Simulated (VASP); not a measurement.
# H2O on the (1 1 1) face of CdS, part 3 of 3

Does H2O stick to the (1 1 1) face of CdS, and does it stay whole? The molecule starts over a hollow site, flat. The start is a cell from a database of measured crystal structures.

VASP 6.6.1, plane waves and PAW; the level of theory is named at each step.

So far. Step 4 (The free molecule): The run ended after 6 ionic steps, 0.014 eV below its first step, once the forces on the free atoms met EDIFFG = -0.03. Step 4 (The free molecule): Energy at zero smearing: -14.22348 eV.

The database entry behind the starting cell differs from later determinations by our own check (0.1 to 0.3 % short, probably kX units), so it need not match the best structure at ambient conditions.

## (7) Potential and states with the molecule

A static run like the clean slab's shows how the vacuum level shifts, by charge transfer, by any dipole of the adsorbate and by the slab's own rearrangement.

INCAR reads:

```
SYSTEM = Cd8H2S8O
PREC = Normal
ENCUT = 400
EDIFF = 1E-06
NELM = 120
ISMEAR = 0
SIGMA = 0.05
LREAL = Auto
ALGO = Fast
GGA = PE
NBANDS = 118
LORBIT = 11
LWAVE = .FALSE.
LCHARG = .TRUE.
NCORE = 4
IDIPOL = 3
LDIPOL = .TRUE.
DIPOL = 0.5 0.5 0.491
LVHAR = .TRUE.
LVACPOTAV = .TRUE.
NEDOS = 1500
```

POSCAR reads:

```
Cd8H2S8O
1.0
    8.2307229330      0.0000000000      0.0000000000
   -4.1153614665      7.1280151515      0.0000000000
    0.0000000000      0.0000000000     22.2002232084
S Cd O H
8 8 1 2
Direct
    0.5000000000      0.0000000000      0.3680143200
    0.5000000000      0.5000000000      0.3680143200
    0.0000000000      0.0000000000      0.3680143200
    0.0000000000      0.5000000000      0.3680143200
    0.6740575910      0.8667876956      0.5258290000
    0.6611454062      0.3640320612      0.5625530595
    0.1886691420      0.8670119667      0.5277949104
    0.1676843992      0.3322218728      0.5585818815
    0.1666666700      0.8333333300      0.4058537900
    0.1666666700      0.3333333300      0.4058537900
    0.6666666700      0.8333333300      0.4058537900
    0.6666666700      0.3333333300      0.4058537900
    0.3328205235      0.6700538511      0.5395914276
    0.3613302673      0.2181896277      0.5008799304
    0.8526535888      0.7114966053      0.5568925003
    0.8398168426      0.2195571298      0.5241201836
    0.9823505518      0.9255309131      0.6511612827
    0.0033771524      0.0458222020      0.6353458435
    0.1088870153      0.9428886263      0.6518644722
```

KPOINTS reads:

```
Automatic mesh
0
Gamma
2 2 1
0 0 0
```

PAW data sets: S, Cd, O and H (PBE family, release 64).

Command:

```sh
$ mpirun -np 4 vasp_std
```

It took 2.9 min on 4 MPI ranks of AMD EPYC 7R43, shared host; peak memory 0.94 GiB.

The gap is read on the k-mesh alone, so it is an upper bound where the band edges lie off the mesh.

A gap read on the k-mesh alone can miss the band edges.

Numbers from this step:

| Item | Value |
| --- | --- |
| electronic cycles | 24 |
| electrons | 152 |
| free energy (TOTEN) | -59.3488 eV |
| Fermi energy | -2.870 eV |
| metallic | no |
| dipole moment | 0, 0, -0.6196 e·Å |
| vacuum levels | 1.394, 3.305 eV |
| ionisation potentials of the upper and lower face | 4.503, 6.414 eV |
| electron affinities of the upper and lower face | 3.895, 5.806 eV |
| gap on the k-mesh | 0.6087 eV |
| least direct gap on the k-mesh | 0.6087 eV |

The density of states has structure finer than the step of the table below, so its rows give means over 0.5 eV, whole bins alone (the curve runs from -12.0 to 8.56 eV). Peaks (eV: height): total -8.57: 87.6, -8.31: 39.8, -7.59: 72.0, -7.15: 65.8; S s -11.70: 9.00, -11.34: 11.9; S p -2.15: 8.67, -1.79: 9.10, -0.99: 7.29, -0.72: 12.8; Cd s -4.83: 2.40, -3.84: 2.53, 3.74: 2.62, 4.19: 2.40; Cd p 5.26: 2.06, 6.87: 2.57, 7.13: 2.12, 7.85: 2.27.

Means over bins of 0.090 eV. Table of density of states by energy, zero at the valence-band top; means over each step; 7 of 9 lines; values in states/eV/cell:

```
energy (eV)  total      S s      S p     Cd s     Cd p     Cd d      O s
      -11.5   12.8     7.64   0.0297    0.208    0.151    0.881        0
      -11.0   1.79     1.07  0.00401   0.0151   0.0248    0.146        0
      -10.5      0        0        0        0        0        0        0
      -10.0      0        0        0        0        0        0        0
       -9.5   2.39  0.00111  0.00596   4.3e-4   6.0e-4    0.128   1.3e-5
       -9.0   20.4   0.0202    0.505   0.0359   0.0191     16.8   4.2e-4
       -8.5   50.3    0.190    0.393   0.0731   0.0280     46.2  0.00159
       -8.0   18.2    0.430    0.210   0.0601   0.0339     16.1   7.6e-4
       -7.5   43.9    0.169    0.508   0.0659   0.0282     40.2   6.5e-5
       -7.0   28.1    0.618    0.208   0.0876   0.0385     25.2   7.6e-5
       -6.5  0.200   0.0112  0.00157  0.00110   6.2e-4    0.170        0
       -6.0   3.77  0.00894   0.0579   0.0716   0.0119   0.0747    0.238
       -5.5  0.208   5.1e-4  0.00281  0.00361   6.1e-4  0.00430   0.0132
       -5.0   5.64   0.0526     1.24     1.06   0.0812    0.325   0.0279
       -4.5   4.16   0.0762    0.890    0.760   0.0598    0.244   0.0139
       -4.0   9.11    0.201     1.98     1.38    0.205    0.415  0.00621
       -3.5   12.6    0.243     3.36     1.49    0.427    0.517   8.2e-4
       -3.0   8.66    0.114     2.75    0.579    0.453    0.439   9.0e-4
       -2.5   6.27   0.0271     2.52    0.115    0.398    0.309   3.0e-4
       -2.0   17.8   0.0817     7.25    0.335     1.02     1.00   6.2e-4
       -1.5   9.57   0.0514     3.92    0.197    0.518    0.573  0.00175
       -1.0   12.9   0.0600     5.67    0.112    0.512    0.570  0.00101
       -0.5   10.8   0.0402     4.95   0.0515    0.458    0.590   7.3e-4
        0.0   1.99   1.2e-4     1.00  0.00109   0.0835    0.181        0
        0.5  0.978   0.0742    0.228    0.169  0.00800   0.0224  0.00186
        1.0   1.93   0.0498    0.572    0.275    0.104   0.0463   7.3e-4
        1.5   4.16    0.144     1.00    0.608    0.247    0.107  0.00238
        2.0   3.55    0.153    0.658    0.560    0.217   0.0867  0.00324
        2.5   6.32    0.316    0.964     1.06    0.376    0.125   0.0238
        3.0   6.51    0.142    0.682    0.745    0.608    0.139   0.0339
        3.5   10.0    0.232     1.10     1.20    0.695    0.228   0.0478
        4.0   8.49    0.236     1.12     1.28    0.512    0.161   0.0245
        4.5   8.33    0.126    0.846    0.771    0.579    0.160   0.0103
        5.0   10.7    0.135    0.701    0.508    0.931    0.223   0.0130
        5.5   14.4    0.178    0.990    0.503     1.15    0.283   0.0254
        6.0   17.3    0.165     1.22    0.430     1.21    0.348   0.0184
        6.5   17.5    0.243     1.03    0.398     1.23    0.268  0.00639
        7.0   22.2    0.122     1.07    0.254     1.90    0.442   0.0116
        7.5   19.0   0.0883    0.882    0.165     1.46    0.386   0.0104
        8.0   12.6   0.0505    0.501    0.107    0.838    0.232  0.00192
```

Zero at the Fermi level. Table of planar average of the electrostatic potential by height:

height (Å), planar average of the electrostatic potential (eV) and a bar from the least value:
```
      0.0       6.11 ##############################
      0.5       6.18 ##############################
      1.0       6.18 ##############################
      1.5       6.18 ##############################
      2.0       6.18 ##############################
      2.5       6.18 ##############################
      3.0       6.18 ##############################
      3.5       6.18 ##############################
      4.0       6.18 ##############################
      4.5       6.18 ##############################
      5.0       6.17 ##############################
      5.5       6.17 ##############################
      6.0       6.13 ##############################
      6.5       5.98 ##############################
      7.0       5.26 ############################
      7.5       1.73 #####################
      8.0      -6.73 ###
      8.5      -7.59 #
      9.0      -2.13 #############
      9.5      -0.21 #################
     10.0       1.57 ####################
     10.5       1.66 #####################
     11.0      -0.84 ###############
     11.5      -6.00 #####
     12.0      -8.22 
     12.5      -5.60 #####
     13.0      -0.38 ################
     13.5       2.86 #######################
     14.0       2.79 #######################
     14.5       2.32 ######################
     15.0       3.64 #########################
     15.5       4.16 ##########################
     16.0       4.25 ##########################
     16.5       4.26 ##########################
     17.0       4.26 ##########################
     17.5       4.26 ##########################
     18.0       4.27 ##########################
     18.5       4.27 ##########################
     19.0       4.27 ##########################
     19.5       4.27 ##########################
     20.0       4.27 ##########################
     20.5       4.27 ##########################
     21.0       4.27 ##########################
     21.5       4.27 ##########################
     22.0       5.58 #############################
```

Density of states in the PAW spheres, an atom over height of the layer and energy from the Fermi level.

Values in states/eV, 22 rows by 10 columns, each cell a mean:
```
0.04 0.01 0.09 0.04 0.02 0.04 0.05 0.06 0.00 0.00
0.03 0.00 0.07 0.03 0.02 0.03 0.04 0.05 0.00 0.00
0.04 0.01 0.00 0.00 0.00 0.00 0.00 0.00 0.00 0.00
0.46 0.12 0.00 0.00 0.00 0.00 0.00 0.00 0.00 0.00
0.33 0.09 0.00 0.00 0.02 0.00 0.00 0.00 0.00 0.00
1.59 0.35 0.03 0.01 0.20 0.03 0.04 0.05 0.00 0.01
1.33 0.25 0.04 0.02 0.24 0.03 0.06 0.09 0.00 0.01
1.23 0.29 0.06 0.05 0.20 0.03 0.12 0.27 0.00 0.01
0.37 0.09 0.09 0.10 0.33 0.09 0.23 0.50 0.00 0.01
0.70 0.29 0.10 0.09 0.65 0.11 0.18 0.53 0.00 0.03
0.89 0.41 0.21 0.29 1.05 0.18 0.43 1.48 0.00 0.03
0.46 0.23 0.26 0.30 1.00 0.35 1.03 0.99 0.00 0.03
0.15 0.09 0.23 0.22 0.60 0.18 0.62 1.02 0.00 0.02
0.05 0.04 0.10 0.11 0.43 0.13 0.29 0.40 0.00 0.08
0.11 0.11 0.12 0.10 0.51 0.15 0.23 0.24 0.01 0.21
0.16 0.18 0.28 0.32 0.77 0.31 0.55 0.89 0.01 0.22
0.29 0.33 0.26 0.37 0.67 0.30 0.64 0.80 0.02 0.49
0.32 0.37 0.12 0.14 0.47 0.16 0.28 0.24 0.01 0.25
0.34 0.41 0.26 0.25 0.47 0.50 0.40 0.41 0.02 0.39
0.06 0.09 0.16 0.19 0.18 0.17 0.16 0.14 0.01 0.33
0.02 0.04 0.20 0.24 0.21 0.16 0.19 0.16 0.01 0.21
0.01 0.03 0.33 0.32 0.24 0.20 0.28 0.25 0.01 0.15
```
Columns: height of the layer (Å) from 8.2 to 14.5 (not evenly spaced); rows upwards: energy from the Fermi level (eV) from -4.9 to 0.5.

Force by atom:

```
atom  x (eV/Å)  y (eV/Å)  z (eV/Å)   size
  S1    -0.048     0.238     0.481  0.539
  S2    -0.013    -0.247     0.743  0.783
  S3     0.048     0.211     0.481  0.527
  S4     0.005    -0.221     0.714  0.748
  S5     0.026     0.004    -0.015  0.030
  S6     0.016     0.025     0.013  0.033
  S7    -0.013     0.032    -0.008  0.035
  S8    -0.017     0.021    -0.013  0.030
 Cd9    -0.072    -0.073    -0.416  0.428
Cd10    -0.258    -0.120    -0.806  0.855
Cd11     0.082     0.125    -0.371  0.400
Cd12     0.244     0.007    -0.792  0.829
Cd13    -0.005     0.040     0.020  0.045
Cd14     0.003    -0.003     0.013  0.014
Cd15     0.014     0.008     0.005  0.017
Cd16    -0.017     0.024    -0.007  0.031
 O17     0.050    -0.102    -0.009  0.114
 H18    -0.033     0.058    -0.033  0.075
 H19    -0.012    -0.028     0.001  0.030
```

Valence density in the cb plane at fractional x = 0.000, with atoms of S and O and H within 0.2 Å of it. It is the smooth field of the valence electrons, not physical close to the nuclei.

Ten steps, logarithmic in the rise over the least value, from '0' (0.0 e/Å³) to '9' (6.4 e/Å³), each cell a mean:
```
00001356555421000000012589963100000000000000
00001245655321000111112589973100000000000000
00000134443211011223222468752000000000000000
00000012333211112334332234421000000000000000
00000001223221112344432111110000000000000000
00000001223221112334331100000000000000000000
00000011222221111233221000000000000000000000
00000123333211001112110000000000000000000000
00001235554311000011000000000000000000000000
00001356665321000000000000000000000000000000
00001355255421000000000000000000000000000000
00001356555421000010000000000000000000000000
00001245655321011111100000000000000000000000
00000134443221112222211000000000000000000000
00000012333221112333321000000000000000000000
00000001223221122344332100000000000000000000
00000001223321112344332100000000000000000000
00000011223221111233321100000000000000000000
00000123333211001122211111000000000000000000
00001245554321000011111233210000000000000000
00001356665321000000001366421000000000000000
00002465255421000000002477642000000000000000
```
Columns run along c (16.0 Å, from fractional 0.24 to 0.96 of the cell), rows up along b (8.2 Å). Atoms in or near the plane, at fractional coordinates: S at (0.37, 0.00), S at (0.37, 0.50), O at (0.65, 0.93), H at (0.64, 0.05).

Electrostatic potential energy in the cb plane at fractional x = 0.000, with atoms of S and O and H within 0.2 Å of it. With pseudopotentials it is smooth inside the atoms' cores, unlike the true potential.

Values in eV, 12 rows by 16 columns, each cell a mean:
```
  3   3 -22 -30   0   1   0   0  -9 -36   0   2   2   1   1   1
  3   3  -1  -4   0   1  -2  -4  -3 -17   1   2   1   1   1   1
  3   3   2  -2  -2   0  -4  -8  -1   0   1   1   1   1   1   1
  3   3   2  -2  -2   1  -2  -4  -1   1   1   1   1   1   1   1
  3   3  -5  -9   1   1   0   0   0   1   1   1   1   1   1   1
  3   2 -26 -34   0   1   1   1   1   1   1   1   1   1   1   1
  3   3 -22 -30   0   0  -1   0   1   1   1   1   1   1   1   1
  3   3  -1  -4   0  -1  -4  -2   1   1   1   1   1   1   1   1
  3   3   2  -2  -3  -2  -6  -3   1   1   1   1   1   1   1   1
  3   3   2  -2  -2  -1  -3  -2   0   0   1   1   1   1   1   1
  3   3  -5  -9   0   1   0   0  -4  -4   1   2   1   1   1   1
  3   3 -26 -34   0   1   1   0 -10 -16   1   2   2   1   1   1
```
Columns run along c (16.0 Å, from fractional 0.24 to 0.96 of the cell; values clipped at the 3rd and 97th percentile), rows up along b (8.2 Å). Atoms in or near the plane, at fractional coordinates: S at (0.37, 0.00), S at (0.37, 0.50), O at (0.65, 0.93), H at (0.64, 0.05).

The map of layer states is cut here 0.5 eV above the Fermi level, so it leaves out the states above that, and it starts at -5 eV, leaving out a taller peak below that would set the scale.

At the end the adsorbate's closest contact with the slab is O-Cd at 2.60 Å, 1.54 Å to the side of the slab's atom, and its lowest atom lies 1.62 Å above the highest atom of the slab.

The vacuum level lies 4.50 eV above the highest filled level at the upper face; the two faces differ by 1.91 eV, the step that the slab's dipole of -0.620 e·Å makes.

VASP counts the dipole in electrons times Å, so a positive number points the physical dipole along −c.

The program found no field-free point at its default tolerance, but its printed level agrees with the flat part of the planar average.

## (8) Derived quantities

This step: slab, PBE; plane waves and PAW (VASP 6.6.1).

This step runs nothing: it gathers the runs above.

This step gave:

- adsorption energy: -0.9442 eV
- shortest molecule-surface distance: 2.597 Å
- nearest pair: O-Cd
- change of the upper vacuum level against the lower: 1.511 eV

Adsorption energy = -59.349 eV (slab with the molecule) less -44.181 eV (clean slab) less -14.223 eV (free molecule), all at zero smearing; the cell's area is 58.7 Å².

## (9) Slab, other settings: NBANDS = 78

This step: PBE; plane waves and PAW (S, Cd, O, H) (VASP 6.6.1).

The run is repeated with some settings moved, to see what they change.

INCAR, as its differences from that of step 7:

```diff
@@ -10,6 +10,6 @@
 GGA = PE
-NBANDS = 118
+NBANDS = 78
 LORBIT = 11
 LWAVE = .FALSE.
-LCHARG = .TRUE.
+LCHARG = .FALSE.
 NCORE = 4
@@ -20,2 +20 @@
 LVACPOTAV = .TRUE.
-NEDOS = 1500
```

POSCAR reads:

```
Cd8H2S8O
1.0
    8.2307229330      0.0000000000      0.0000000000
   -4.1153614665      7.1280151515      0.0000000000
    0.0000000000      0.0000000000     22.2002232084
S Cd O H
8 8 1 2
Selective dynamics
Direct
    0.5000000000      0.0000000000      0.3680143200  F F F
    0.5000000000      0.5000000000      0.3680143200  F F F
    0.0000000000      0.0000000000      0.3680143200  F F F
    0.0000000000      0.5000000000      0.3680143200  F F F
    0.6740575910      0.8667876956      0.5258290000  T T T
    0.6611454062      0.3640320612      0.5625530595  T T T
    0.1886691420      0.8670119667      0.5277949104  T T T
    0.1676843992      0.3322218728      0.5585818815  T T T
    0.1666666700      0.8333333300      0.4058537900  F F F
    0.1666666700      0.3333333300      0.4058537900  F F F
    0.6666666700      0.8333333300      0.4058537900  F F F
    0.6666666700      0.3333333300      0.4058537900  F F F
    0.3328205235      0.6700538511      0.5395914276  T T T
    0.3613302673      0.2181896277      0.5008799304  T T T
    0.8526535888      0.7114966053      0.5568925003  T T T
    0.8398168426      0.2195571298      0.5241201836  T T T
    0.9823505518      0.9255309131      0.6511612827  T T T
    0.0033771524      0.0458222020      0.6353458435  T T T
    0.1088870153      0.9428886263      0.6518644722  T T T
```

KPOINTS is that of step 7.

Command:

```sh
$ mpirun -np 4 vasp_std
```

Elapsed: 1.8 min, on 4 MPI ranks; peak memory 0.87 GiB; 6.8 min of CPU time.

Numbers from this step:

```
electronic cycles : 27
```

Force by atom:

```
atom  x (eV/Å)  y (eV/Å)  z (eV/Å)   size
  S1    -0.048     0.238     0.481  0.539
  S2    -0.013    -0.247     0.743  0.783
  S3     0.048     0.211     0.481  0.527
  S4     0.005    -0.221     0.715  0.748
  S5     0.026     0.004    -0.015  0.030
  S6     0.016     0.025     0.013  0.033
  S7    -0.013     0.032    -0.008  0.035
  S8    -0.017     0.021    -0.013  0.030
 Cd9    -0.072    -0.073    -0.416  0.428
Cd10    -0.258    -0.120    -0.806  0.855
Cd11     0.082     0.125    -0.371  0.400
Cd12     0.244     0.007    -0.792  0.829
Cd13    -0.005     0.040     0.020  0.045
Cd14     0.003    -0.003     0.013  0.014
Cd15     0.014     0.008     0.005  0.017
Cd16    -0.017     0.024    -0.007  0.031
 O17     0.050    -0.102    -0.009  0.114
 H18    -0.033     0.058    -0.033  0.075
 H19    -0.012    -0.028     0.001  0.030
```

Settings moved on purpose: NBANDS = 78.

The two runs compared:

```
                    quantity  this run  the run it repeats  difference
energy at zero smearing (eV)   -59.349             -59.349      2.0e-7
    free energy (TOTEN) (eV)   -59.349             -59.349      2.0e-7
           Fermi energy (eV)   -2.8703             -2.8696     -7.0e-4
           electronic cycles        27                  24           3
```

The energy stays within 0.1 meV an atom.

## (10) Summary of results

```yaml
adsorption_energy: -0.944 eV
shortest_molecule_surface_distance: 2.60 Å
nearest_pair: O-Cd
change_of_the_upper_vacuum_level_against_the_lower: 1.51 eV
```

In words: H2O binds by 0.94 eV, with O-Cd at 2.60 Å as the closest contact, and the upper vacuum level rises by 1.51 eV. At the end the adsorbate's closest contact with the slab is O-Cd at 2.60 Å, 1.54 Å to the side of the slab's atom, and its lowest atom lies 1.62 Å above the highest atom of the slab. The most stretched bond, H-O, goes from 0.97 Å in the free molecule to 0.98 Å, so the molecule stays whole. The closest contact is 1.24 times the sum of the covalent radii, between a bond and a van der Waals contact. All runs with the molecule are without spin. The energy includes any attraction or repulsion between the molecule and its images. The energy holds no zero-point or thermal part and belongs to this coverage, this thin slab and the geometry reached, which no test shows to be a minimum. The cell in the plane was kept as given and was not relaxed here. A relaxation stopped short of its threshold, at a residual force of 0.11 eV/Å, so the energy of that state, where it is used, is an upper bound. One of the two slabs has a clear gap and the other none or next to none, so the change given is that of the upper vacuum level against the lower one. The clean slab kept its symmetry, so a distortion of the slab may have come with the molecule and entered the energy. Slab atoms moved by up to 1.16 Å against the clean slab, which kept its symmetry, so part of the energy may be a reconstruction that the clean slab could make too.

[Lines on the potential files, build, host, timing and source positions are cut from VASP's logs without a mark.]

[Logs are printed without paths, hosts, clocks, repeated set-up lines and the standing remarks that a program may print on its own settings, such as how far it seeks lower states.]

[Hosts, paths, dates, database ids (printed as entryN), source tags and the programs' standing remarks are cut or masked in the printed files.]

[Runs that stopped without an error message from VASP are left out.]

[In band tables of VASP the shares of atoms and orbitals are scaled to a sum of 1 inside the atoms' spheres.]
